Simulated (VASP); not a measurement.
# YTl (Pm-3m) in VASP: a series of runs, part 2 of 3

VASP 6.6.1.

**3. Single point, r2SCAN**

This run uses another cell than the first one, of 26.98 Å³/atom, 1.020 times its volume.

Input file POSCAR:

```
YTl
1.0
    3.7790522918      0.0000000000      0.0000000000
    0.0000000000      3.7790522918      0.0000000000
    0.0000000000      0.0000000000      3.7790522918
Y Tl
1 1
Direct
    0.5000000000      0.5000000000      0.5000000000
    0.0000000000      0.0000000000      0.0000000000
```

Input file INCAR.step1:

```
PREC = Accurate ; ENCUT = 520
ISMEAR = -1 ; SIGMA = 0.1
LREAL = F ; LASPH = T
NELM = 100 ; NBANDS = 19
GGA = PE ; ALGO = Normal
EDIFF = 1E-4 ; LWAVE = T
LCHARG = F
```

Input file INCAR.step2:

```
PREC = Accurate ; ENCUT = 520
EDIFF = 1E-7 ; ISMEAR = -1
SIGMA = 0.1 ; LREAL = F
LASPH = T ; NELM = 100
ALGO = Normal ; ISIF = 2
LWAVE = F ; LCHARG = F
METAGGA = R2SCAN ; LMIXTAU = T
NBANDS = 19 ; ISTART = 1
```

Input file KPOINTS:

```
regular mesh
0
Gamma
  8 8 8
```

Potentials or basis: VASP PAW PBE potentials, release 64 (Y_sv, Tl_d).

Command:

```bash
> cat potpaw_PBE.64/Y_sv/POTCAR potpaw_PBE.64/Tl_d/POTCAR > POTCAR
> cp INCAR.step1 INCAR
> mpirun -np 1 vasp_std > vasp.out
> cp INCAR.step2 INCAR
> mpirun -np 1 vasp_std > vasp.out
```

OUTCAR:

```text
PREC = Accurate
   ENCUT = 520
   EDIFF = 1E-7
   ISMEAR = -1
   LREAL = F
   LASPH = T
   NELM = 100
   ISIF = 2
   METAGGA = R2SCAN
   ISTART = 1

 ion  position               nearest neighbor table
   1  0.500  0.500  0.500-   2 3.27   2 3.27   2 3.27   2 3.27   2 3.27   2 3.27   2 3.27   2 3.27

   2  0.000  0.000  0.000-   1 3.27   1 3.27   1 3.27   1 3.27   1 3.27   1 3.27   1 3.27   1 3.27

  LATTYP: Found a simple cubic cell.
 ALAT       =     3.7790522918

  Lattice vectors:

 A1 = (   3.7790522918,   0.0000000000,   0.0000000000)
 A2 = (   0.0000000000,   3.7790522918,   0.0000000000)
 A3 = (   0.0000000000,   0.0000000000,   3.7790522918)

Analysis of symmetry for initial positions (statically):
=====================================================================
 Subroutine PRICEL returns:
 Original cell was already a primitive cell.

 Routine SETGRP: Setting up the symmetry group for a
 simple cubic supercell.

 Subroutine GETGRP returns: Found 48 space group operations
[... 9 lines left out ...]

 Routine SETGRP: Setting up the symmetry group for a
 simple cubic supercell.

 Subroutine GETGRP returns: Found 48 space group operations
[... 11 lines left out ...]
                                     Primitive cell

  volume of cell :      53.9695

  direct lattice vectors                    reciprocal lattice vectors
     3.779052292  0.000000000  0.000000000     0.264616608  0.000000000  0.000000000
     0.000000000  3.779052292  0.000000000     0.000000000  0.264616608  0.000000000
     0.000000000  0.000000000  3.779052292     0.000000000  0.000000000  0.264616608

  length of vectors
     3.779052292  3.779052292  3.779052292     0.264616608  0.264616608  0.264616608

  position of ions in fractional coordinates (direct lattice)
     0.500000000  0.500000000  0.500000000
     0.000000000  0.000000000  0.000000000

  ion indices of the primitive-cell ions
   primitive index   ion index
                 1           1
                 2           2

----------------------------------------------------------------------------------------

 KPOINTS: regular mesh

Automatic generation of k-mesh.
 Grid dimensions read from file:
 generate k-points for:    8    8    8

 Generating k-lattice:

  Cartesian coordinates                     Fractional coordinates (reciprocal lattice)
     0.033077076  0.000000000  0.000000000     0.125000000  0.000000000  0.000000000
     0.000000000  0.033077076  0.000000000     0.000000000  0.125000000  0.000000000
     0.000000000  0.000000000  0.033077076     0.000000000  0.000000000  0.125000000

  Length of vectors
     0.033077076  0.033077076  0.033077076

  Shift w.r.t. Gamma in fractional coordinates (k-lattice)
     0.000000000  0.000000000  0.000000000

 Subroutine IBZKPT returns following result:
 ===========================================

 Found     35 irreducible k-points:

 Following reciprocal coordinates:
            Coordinates               Weight
  0.000000  0.000000  0.000000      1.000000
  0.125000  0.000000  0.000000      6.000000
  0.250000  0.000000  0.000000      6.000000
  0.375000  0.000000  0.000000      6.000000
  0.500000  0.000000  0.000000      3.000000
  0.125000  0.125000  0.000000     12.000000
[... 16 lines left out ...]
  0.375000  0.375000  0.125000     24.000000
  0.500000  0.375000  0.125000     24.000000
 [... further k-points ...]
   k-points           NKPTS =     35   k-points in BZ     NKDIM =     35   number of bands    NBANDS=     19
   number of dos      NEDOS =    301   number of ions     NIONS =      2
   total plane-waves  NPLWV =  21952
   dimension x,y,z NGX =    28 NGY =   28 NGZ =   28
   dimension x,y,z NGXF=    56 NGYF=   56 NGZF=   56
   ions per type =               1   1
   NGX,Y,Z   is equivalent  to a cutoff of  12.32, 12.32, 12.32 a.u.
   NGXF,Y,Z  is equivalent  to a cutoff of  24.64, 24.64, 24.64 a.u.
 SYSTEM =  unknown system
   PREC   = accura    normal or accurate (medium, high low for compatibility)
   ISTART =      1    job   : 0-new  1-cont  2-samecut
   ICHARG =      0    charge: 1-file 2-atom 10-const
   ISPIN  =      1    spin polarized calculation?
   LNONCOLLINEAR =      F non collinear calculations
   LSORBIT =      F    spin-orbit coupling
   LASPH  =      T    aspherical Exc in radial PAW
   ENCUT  =  520.0 eV  38.22 Ry    6.18 a.u.   7.03  7.03  7.03*2*pi/ulx,y,z
   NELM   =    100;   NELMIN=  2; NELMDL=  0     # of ELM steps
   EDIFF  = 0.1E-06   stopping-criterion for ELM
   LREAL  =      F    real-space projection
   EDIFFG = 0.1E-05   stopping-criterion for IOM
   NSW    =      0    number of steps for IOM
   IBRION =     -1    ionic relax: 0-MD 1-quasi-New 2-CG
   NFREE  =      0    steps in history (QN), initial steepest desc. (CG)
   ISIF   =      2    stress and relaxation
   ISYM   =      2    0-nonsym 1-usesym 2-fastsym
   POTIM  = 0.5000    time-step for ionic-motion
   TEBEG  =    0.0;   TEEND  =   0.0 temperature during run
   PSTRESS=    0.0 pullay stress
   NELECT =      24.0000    total number of electrons
   NUPDOWN=      -1.0000    fix difference up-down
   EMIN   =  10.00;   EMAX   =-10.00  energy-range for DOS
   EFERMI =   0.00;   METHOD = LEGACY
   ISMEAR =    -1;   SIGMA  =   0.10  broadening in eV -4-tet -1-fermi 0-gaus
   EFERMI_NEDOS =   21; number of points for ismear=-14 and -15
   IALGO  =     38    algorithm
   IMIX   =      4    mixing-type and parameters
     AMIX     =   0.40;   BMIX     =  1.00
     AMIX_MAG =   1.60;   BMIX_MAG =  1.00
  volume/ion in A,a.u.               =      26.98       182.10
  Fermi-wavevector in a.u.,A,eV,Ry     =   1.249575  2.361354 21.244651  1.561438
  Thomas-Fermi vector in A             =   2.383609
   LORBIT       =      0    0 simple, 1 ext, 2 COOP (PROOUT), +10 PAW based schemes
   METAGGA = R2SCAN    functional components
   LHFCALC =     F    Hartree Fock is set to
   AEXX    =    0.0000 exact exchange contribution
   IVDW    =     0    specifies the selected vdW correction
   LEPSILON=     F    determine dielectric tensor
   LRPA    =     F    only Hartree local field effects (RPA)
 non-spin polarized calculation
  energy-cutoff  :      520.00
  volume of cell :       53.97
 maximum number of plane-waves:      1472
   NGX = 15   NGY = 15   NGZ = 15

 number of electron      24.0000002 magnetization

 Free energy of the ion-electron system (eV)
  ---------------------------------------------------
  ext. energy  EPLUGINS =         0.00000000
  ---------------------------------------------------
  free energy    TOTEN  =       -74.43791786 eV

  energy without entropy =      -74.40160252  energy(sigma->0) =      -74.41976019

 E-fermi :   6.0796     XC(G=0): -11.1673

 val. band max:        6.0756773854   @ k =   0.3750   0.0000   0.0000
 cond. band min:       6.1048982544   @ k =   0.5000   0.0000   0.0000
 fundamental gap:      0.0292208690
 Fermi energy:         6.0796496794

 k-point     1 :       0.0000    0.0000    0.0000
  band No.  band energies     occupation
      1     -38.7675      2.00000
      2     -18.0217      2.00000
      3     -18.0217      2.00000
      4     -18.0217      2.00000
      5      -6.2549      2.00000
      6      -6.2549      2.00000
[... 11 lines left out ...]
     18       9.7110      0.00000
     19      11.9201      0.00000

 k-point     2 :       0.1250    0.0000    0.0000
  band No.  band energies     occupation
      1     -38.7657      2.00000
      2     -18.0539      2.00000
      3     -18.0196      2.00000
      4     -18.0196      2.00000
      5      -6.2485      2.00000
      6      -6.2127      2.00000
[... 11 lines left out ...]
     18      10.7083      0.00000
     19      12.9800      0.00000

 k-point     3 :       0.2500    0.0000    0.0000
  band No.  band energies     occupation
      1     -38.7612      2.00000
      2     -18.1306      2.00000
      3     -18.0145      2.00000
      4     -18.0145      2.00000
      5      -6.2331      2.00000
      6      -6.1126      2.00000
[... 11 lines left out ...]
     18      12.1161      0.00000
     19      14.0244      0.00000

 k-point     4 :       0.3750    0.0000    0.0000
  band No.  band energies     occupation
      1     -38.7568      2.00000
      2     -18.2059      2.00000
      3     -18.0095      2.00000
      4     -18.0095      2.00000
      5      -6.2176      2.00000
      6      -6.0549      2.00000
[... 407 lines left out ...]
     18      12.8952      0.00000
     19      13.5271      0.00000

 k-point    23 :       0.3750    0.3750    0.1250
  band No.  band energies     occupation
      1     -38.7449      2.00000
      2     -18.1744      2.00000
      3     -18.1690      2.00000
      4     -18.0201      2.00000
      5      -6.1998      2.00000
      6      -6.1031      2.00000
[... 11 lines left out ...]
     18      12.3282      0.00000
     19      13.3500      0.00000

 k-point    24 :       0.5000    0.3750    0.1250
  band No.  band energies     occupation
      1     -38.7431      2.00000
      2     -18.1995      2.00000
      3     -18.1668      2.00000
      4     -18.0170      2.00000
      5      -6.2210      2.00000
      6      -6.1122      2.00000
[... 11 lines left out ...]
     18      12.2621      0.00000
     19      13.1989      0.00000

 [... further k-points ...]
[... 5 lines left out ...]
  --------------------------------------------------------------------------------------
  -------------------------------------------------------------------------------------
  Total       -0.0209379     -0.0209379     -0.0209379     -0.0000000      0.0000000      0.0000000
  in kB       -0.6215785     -0.6215785     -0.6215785     -0.0000000      0.0000000      0.0000000
  external PRESSURE =      -0.6215785 kB  Pullay stress =       0.0000000 kB

 VOLUME and BASIS-vectors are now :
 -----------------------------------------------------------------------------
  energy-cutoff  :      520.00
  volume of cell :       53.97
      direct lattice vectors                 reciprocal lattice vectors
     3.779052292  0.000000000  0.000000000     0.264616608  0.000000000  0.000000000
     0.000000000  3.779052292  0.000000000     0.000000000  0.264616608  0.000000000
     0.000000000  0.000000000  3.779052292     0.000000000  0.000000000  0.264616608

 POSITION                                       TOTAL-FORCE (eV/Angst)
 -----------------------------------------------------------------------------------
      1.88953      1.88953      1.88953         0.000000      0.000000      0.000000
      0.00000      0.00000      0.00000         0.000000      0.000000      0.000000
 -----------------------------------------------------------------------------------
    total drift:                               -0.000000      0.000000      0.000000

  FREE ENERGIE OF THE ION-ELECTRON SYSTEM (eV)
  ---------------------------------------------------
  free  energy   TOTEN  =       -74.4379178644 eV

  energy  without entropy=      -74.4016025179  energy(sigma->0) =      -74.41976019
```

OUTCAR.step1:

```text
PREC = Accurate
   ENCUT = 520
   ISMEAR = -1
   LREAL = F
   LASPH = T
   NELM = 100
[... 747 lines left out ...]
 -----------------------------------------------------------------------------------
      1.88953      1.88953      1.88953         0.000000      0.000000      0.000000
      0.00000      0.00000      0.00000         0.000000      0.000000      0.000000
 -----------------------------------------------------------------------------------
    total drift:                               -0.000000      0.000000      0.000000

  FREE ENERGIE OF THE ION-ELECTRON SYSTEM (eV)
  ---------------------------------------------------
  free  energy   TOTEN  =        -9.4411492955 eV

  energy  without entropy=       -9.4009974328  energy(sigma->0) =       -9.42107336
```

OSZICAR.step1:

```text
N       E                     dE             d eps       ncg     rms          rms(c)
DAV:   1     0.108419102282E+03    0.10842E+03   -0.12594E+04  1346   0.120E+03
DAV:   2    -0.471516054571E+01   -0.11313E+03   -0.11110E+03  1487   0.275E+02
DAV:   3    -0.979147385609E+01   -0.50763E+01   -0.50185E+01  2281   0.397E+01
DAV:   4    -0.990925639771E+01   -0.11778E+00   -0.11758E+00  1601   0.491E+00
DAV:   5    -0.991091101378E+01   -0.16546E-02   -0.16543E-02  1636   0.533E-01    0.241E+01
DAV:   6    -0.951479328774E+01    0.39612E+00   -0.48367E-01  1421   0.417E+00    0.155E+01
DAV:   7    -0.945613798430E+01    0.58655E-01   -0.61114E-01  1574   0.466E+00    0.247E+00
DAV:   8    -0.944207630885E+01    0.14062E-01   -0.11993E-01  1434   0.203E+00    0.924E-01
DAV:   9    -0.944112045943E+01    0.95585E-03   -0.47764E-03  1498   0.376E-01    0.137E-01
DAV:  10    -0.944114929550E+01   -0.28836E-04   -0.28304E-04  1435   0.128E-01
   1 F= -.94411493E+01 E0= -.94210734E+01  d E =-.401519E-01
```

It took 53 s on 1 thread of Intel Xeon 6975P-C (Granite Rapids), shared host; peak memory 0.2 GiB.

What came out:

```
Free energy            : -74.4379 eV
Pressure               : -0.1 GPa
Band gap on the k mesh : zero (band 12 reaches 6.26 eV, above the bottom of band 13 at 3.35 eV)
```

Caveat: the PAW data sets were made with another functional, which shifts forces and pressure a little; spin-orbit coupling is left out, which moves the levels of the heavy elements.

**4. Single point, r2SCAN**

This run uses another cell than the first one, of 26.98 Å³/atom, 1.020 times its volume.

Input file POSCAR:

```
YTl
1.0
    3.7790522900      0.0000000000      0.0000000000
    0.0000000000      3.7790522900      0.0000000000
    0.0000000000      0.0000000000      3.7790522900
Y Tl
1 1
Direct
    0.5000000000      0.5000000000      0.5000000000
    0.0000000000      0.0000000000      0.0000000000
```

Input file INCAR.step1:

```
SYSTEM = YTl
PREC = Accurate ; ENCUT = 520
ISMEAR = -1 ; SIGMA = 0.1
LREAL = .FALSE. ; LASPH = .TRUE.
NELM = 100 ; NBANDS = 19
GGA = PE ; ALGO = Normal
EDIFF = 1E-4 ; LWAVE = .TRUE.
LCHARG = .FALSE.
```

Input file INCAR.step2:

```
SYSTEM = YTl
PREC = Accurate ; ENCUT = 520
EDIFF = 1E-6 ; ISMEAR = -1
SIGMA = 0.1 ; LREAL = .FALSE.
LASPH = .TRUE. ; NELM = 100
ALGO = Normal ; ISIF = 2
LWAVE = .FALSE. ; LCHARG = .FALSE.
METAGGA = R2SCAN ; LMIXTAU = .TRUE.
NBANDS = 19 ; ISTART = 1
```

Input file KPOINTS:

```
regular mesh
0
G
  9 9 9
  0 0 0
```

Command:

```bash
> cat potpaw_PBE.64/Y_sv/POTCAR potpaw_PBE.64/Tl_d/POTCAR > POTCAR
> cp INCAR.step1 INCAR
> mpirun -np 1 vasp_std > vasp.out
> cp INCAR.step2 INCAR
> mpirun -np 1 vasp_std > vasp.out
```

It took 46 s on 1 thread of Intel Xeon 6975P-C (Granite Rapids), shared host; peak memory 0.2 GiB.

Results (log left out):

| Quantity | Value |
| --- | --- |
| Free energy | -74.4388 eV |
| Pressure | 0.3 GPa |
| Band gap on the k mesh | zero (band 12 reaches 6.16 eV, above the bottom of band 13 at 3.99 eV) |

Levels at points of the mesh, in eV from the Fermi level:
```
           k point  band 10  band 11  band 12  band 13  band 14  band 15
(0.00, 0.00, 0.00)    -9.51    -0.12    -0.12     3.05     3.05     3.05
```

Caveat: the PAW data sets were made with another functional, which shifts forces and pressure a little; spin-orbit coupling is left out, which moves the levels of the heavy elements.

**5. Single point, r2SCAN**

This run uses another cell than the first one, of 27.52 Å³/atom, 1.041 times its volume.

Input file POSCAR:

```
YTl
1.0
    3.8040798600      0.0000000000      0.0000000000
    0.0000000000      3.8040798600      0.0000000000
    0.0000000000      0.0000000000      3.8040798600
Y Tl
1 1
Direct
    0.5000000000      0.5000000000      0.5000000000
    0.0000000000      0.0000000000      0.0000000000
```

Input file INCAR.step1:

```
SYSTEM = YTl
PREC = Accurate ; ENCUT = 520
ISMEAR = -1 ; SIGMA = 0.1
LREAL = .False. ; LASPH = .True.
NELM = 100 ; NBANDS = 19
GGA = PE ; ALGO = Normal
EDIFF = 1E-4 ; LWAVE = .True.
LCHARG = .False.
```

Input file INCAR.step2:

```
SYSTEM = YTl
PREC = Accurate ; ENCUT = 520
EDIFF = 1E-7 ; ISMEAR = -1
SIGMA = 0.1 ; LREAL = .False.
LASPH = .True. ; NELM = 100
ALGO = Normal ; ISIF = 2
LWAVE = .False. ; LCHARG = .False.
METAGGA = R2SCAN ; LMIXTAU = .True.
NBANDS = 19 ; ISTART = 1
```

Input file KPOINTS:

```
regular mesh
0
Gamma
  9 9 9
  0 0 0
```

Command:

```bash
> cat potpaw_PBE.64/Y_sv/POTCAR potpaw_PBE.64/Tl_d/POTCAR > POTCAR
> cp INCAR.step1 INCAR
> mpirun -np 1 vasp_std > vasp.out
> cp INCAR.step2 INCAR
> mpirun -np 1 vasp_std > vasp.out
```

Run time: 65 s. Hardware: 1 thread of Intel Xeon 6975P-C (Granite Rapids), shared host; peak memory 0.2 GiB.

Results (log left out):

```
Free energy            : -74.4366 eV
Pressure               : -1.0 GPa
Band gap on the k mesh : zero (band 12 reaches 6.01 eV, above the bottom of band 13 at 3.86 eV)
```

Levels at points of the mesh, in eV from the Fermi level:
```tsv
k point	band 9	band 10	band 11	band 12	band 13	band 14	band 15	band 16
(0.00, 0.00, 0.00)	-11.96	-9.41	-0.11	-0.11	2.99	2.99	2.99	3.57
```

Caveat: the PAW data sets were made with another functional, which shifts forces and pressure a little; spin-orbit coupling is left out, which moves the levels of the heavy elements.

**6. Single point, r2SCAN**

This run uses another cell than the first one, of 28.06 Å³/atom, 1.061 times its volume.

Input file POSCAR:

```
YTl
1.0
    3.8287823700      0.0000000000      0.0000000000
    0.0000000000      3.8287823700      0.0000000000
    0.0000000000      0.0000000000      3.8287823700
Y Tl
1 1
Direct
    0.5000000000      0.5000000000      0.5000000000
    0.0000000000      0.0000000000      0.0000000000
```

Input file INCAR.step1:

```
  PREC = Accurate
  ENCUT = 520
  ISMEAR = -1
  SIGMA = 0.1
  LREAL = False
  LASPH = True
  NELM = 100
  NBANDS = 19
  GGA = PE
  ALGO = Normal
  EDIFF = 1E-4
  LWAVE = True
  LCHARG = False
```

Input file INCAR.step2:

```
  PREC = Accurate
  ENCUT = 520
  EDIFF = 1E-6
  ISMEAR = -1
  SIGMA = 0.1
  LREAL = False
  LASPH = True
  NELM = 100
  ALGO = Normal
  ISIF = 2
  LWAVE = False
  LCHARG = True
  METAGGA = R2SCAN
  LMIXTAU = True
  LELF = True
  LVHAR = True
  NBANDS = 19
  ISTART = 1
```

Input file KPOINTS:

```
Automatic mesh
0
Gamma
  9 9 9
```

Potentials or basis: VASP PAW PBE potentials, release 64 (Y_sv, Tl_d).

Command:

```bash
> cat potpaw_PBE.64/Y_sv/POTCAR potpaw_PBE.64/Tl_d/POTCAR > POTCAR
> cp INCAR.step1 INCAR
> mpirun -np 1 vasp_std > vasp.out
> cp INCAR.step2 INCAR
> mpirun -np 1 vasp_std > vasp.out
```

Run time: 51 s. Hardware: 1 thread of Intel Xeon 6975P-C (Granite Rapids), shared host; peak memory 0.2 GiB.

It converged, with:

```
Free energy            : -74.4268 eV
Pressure               : -2.0 GPa
Band gap on the k mesh : zero (band 12 reaches 5.86 eV, above the bottom of band 13 at 3.73 eV)
```

Levels at points of the mesh, in eV from the Fermi level:
| k point | band 10 | band 11 | band 12 | band 13 | band 14 | band 15 |
| --- | --- | --- | --- | --- | --- | --- |
| (0.00, 0.00, 0.00) | -9.32 | -0.10 | -0.10 | 2.94 | 2.94 | 2.94 |

Caveat: the PAW data sets were made with another functional, which shifts forces and pressure a little; spin-orbit coupling is left out, which moves the levels of the heavy elements.

[end of part 2 of 3]
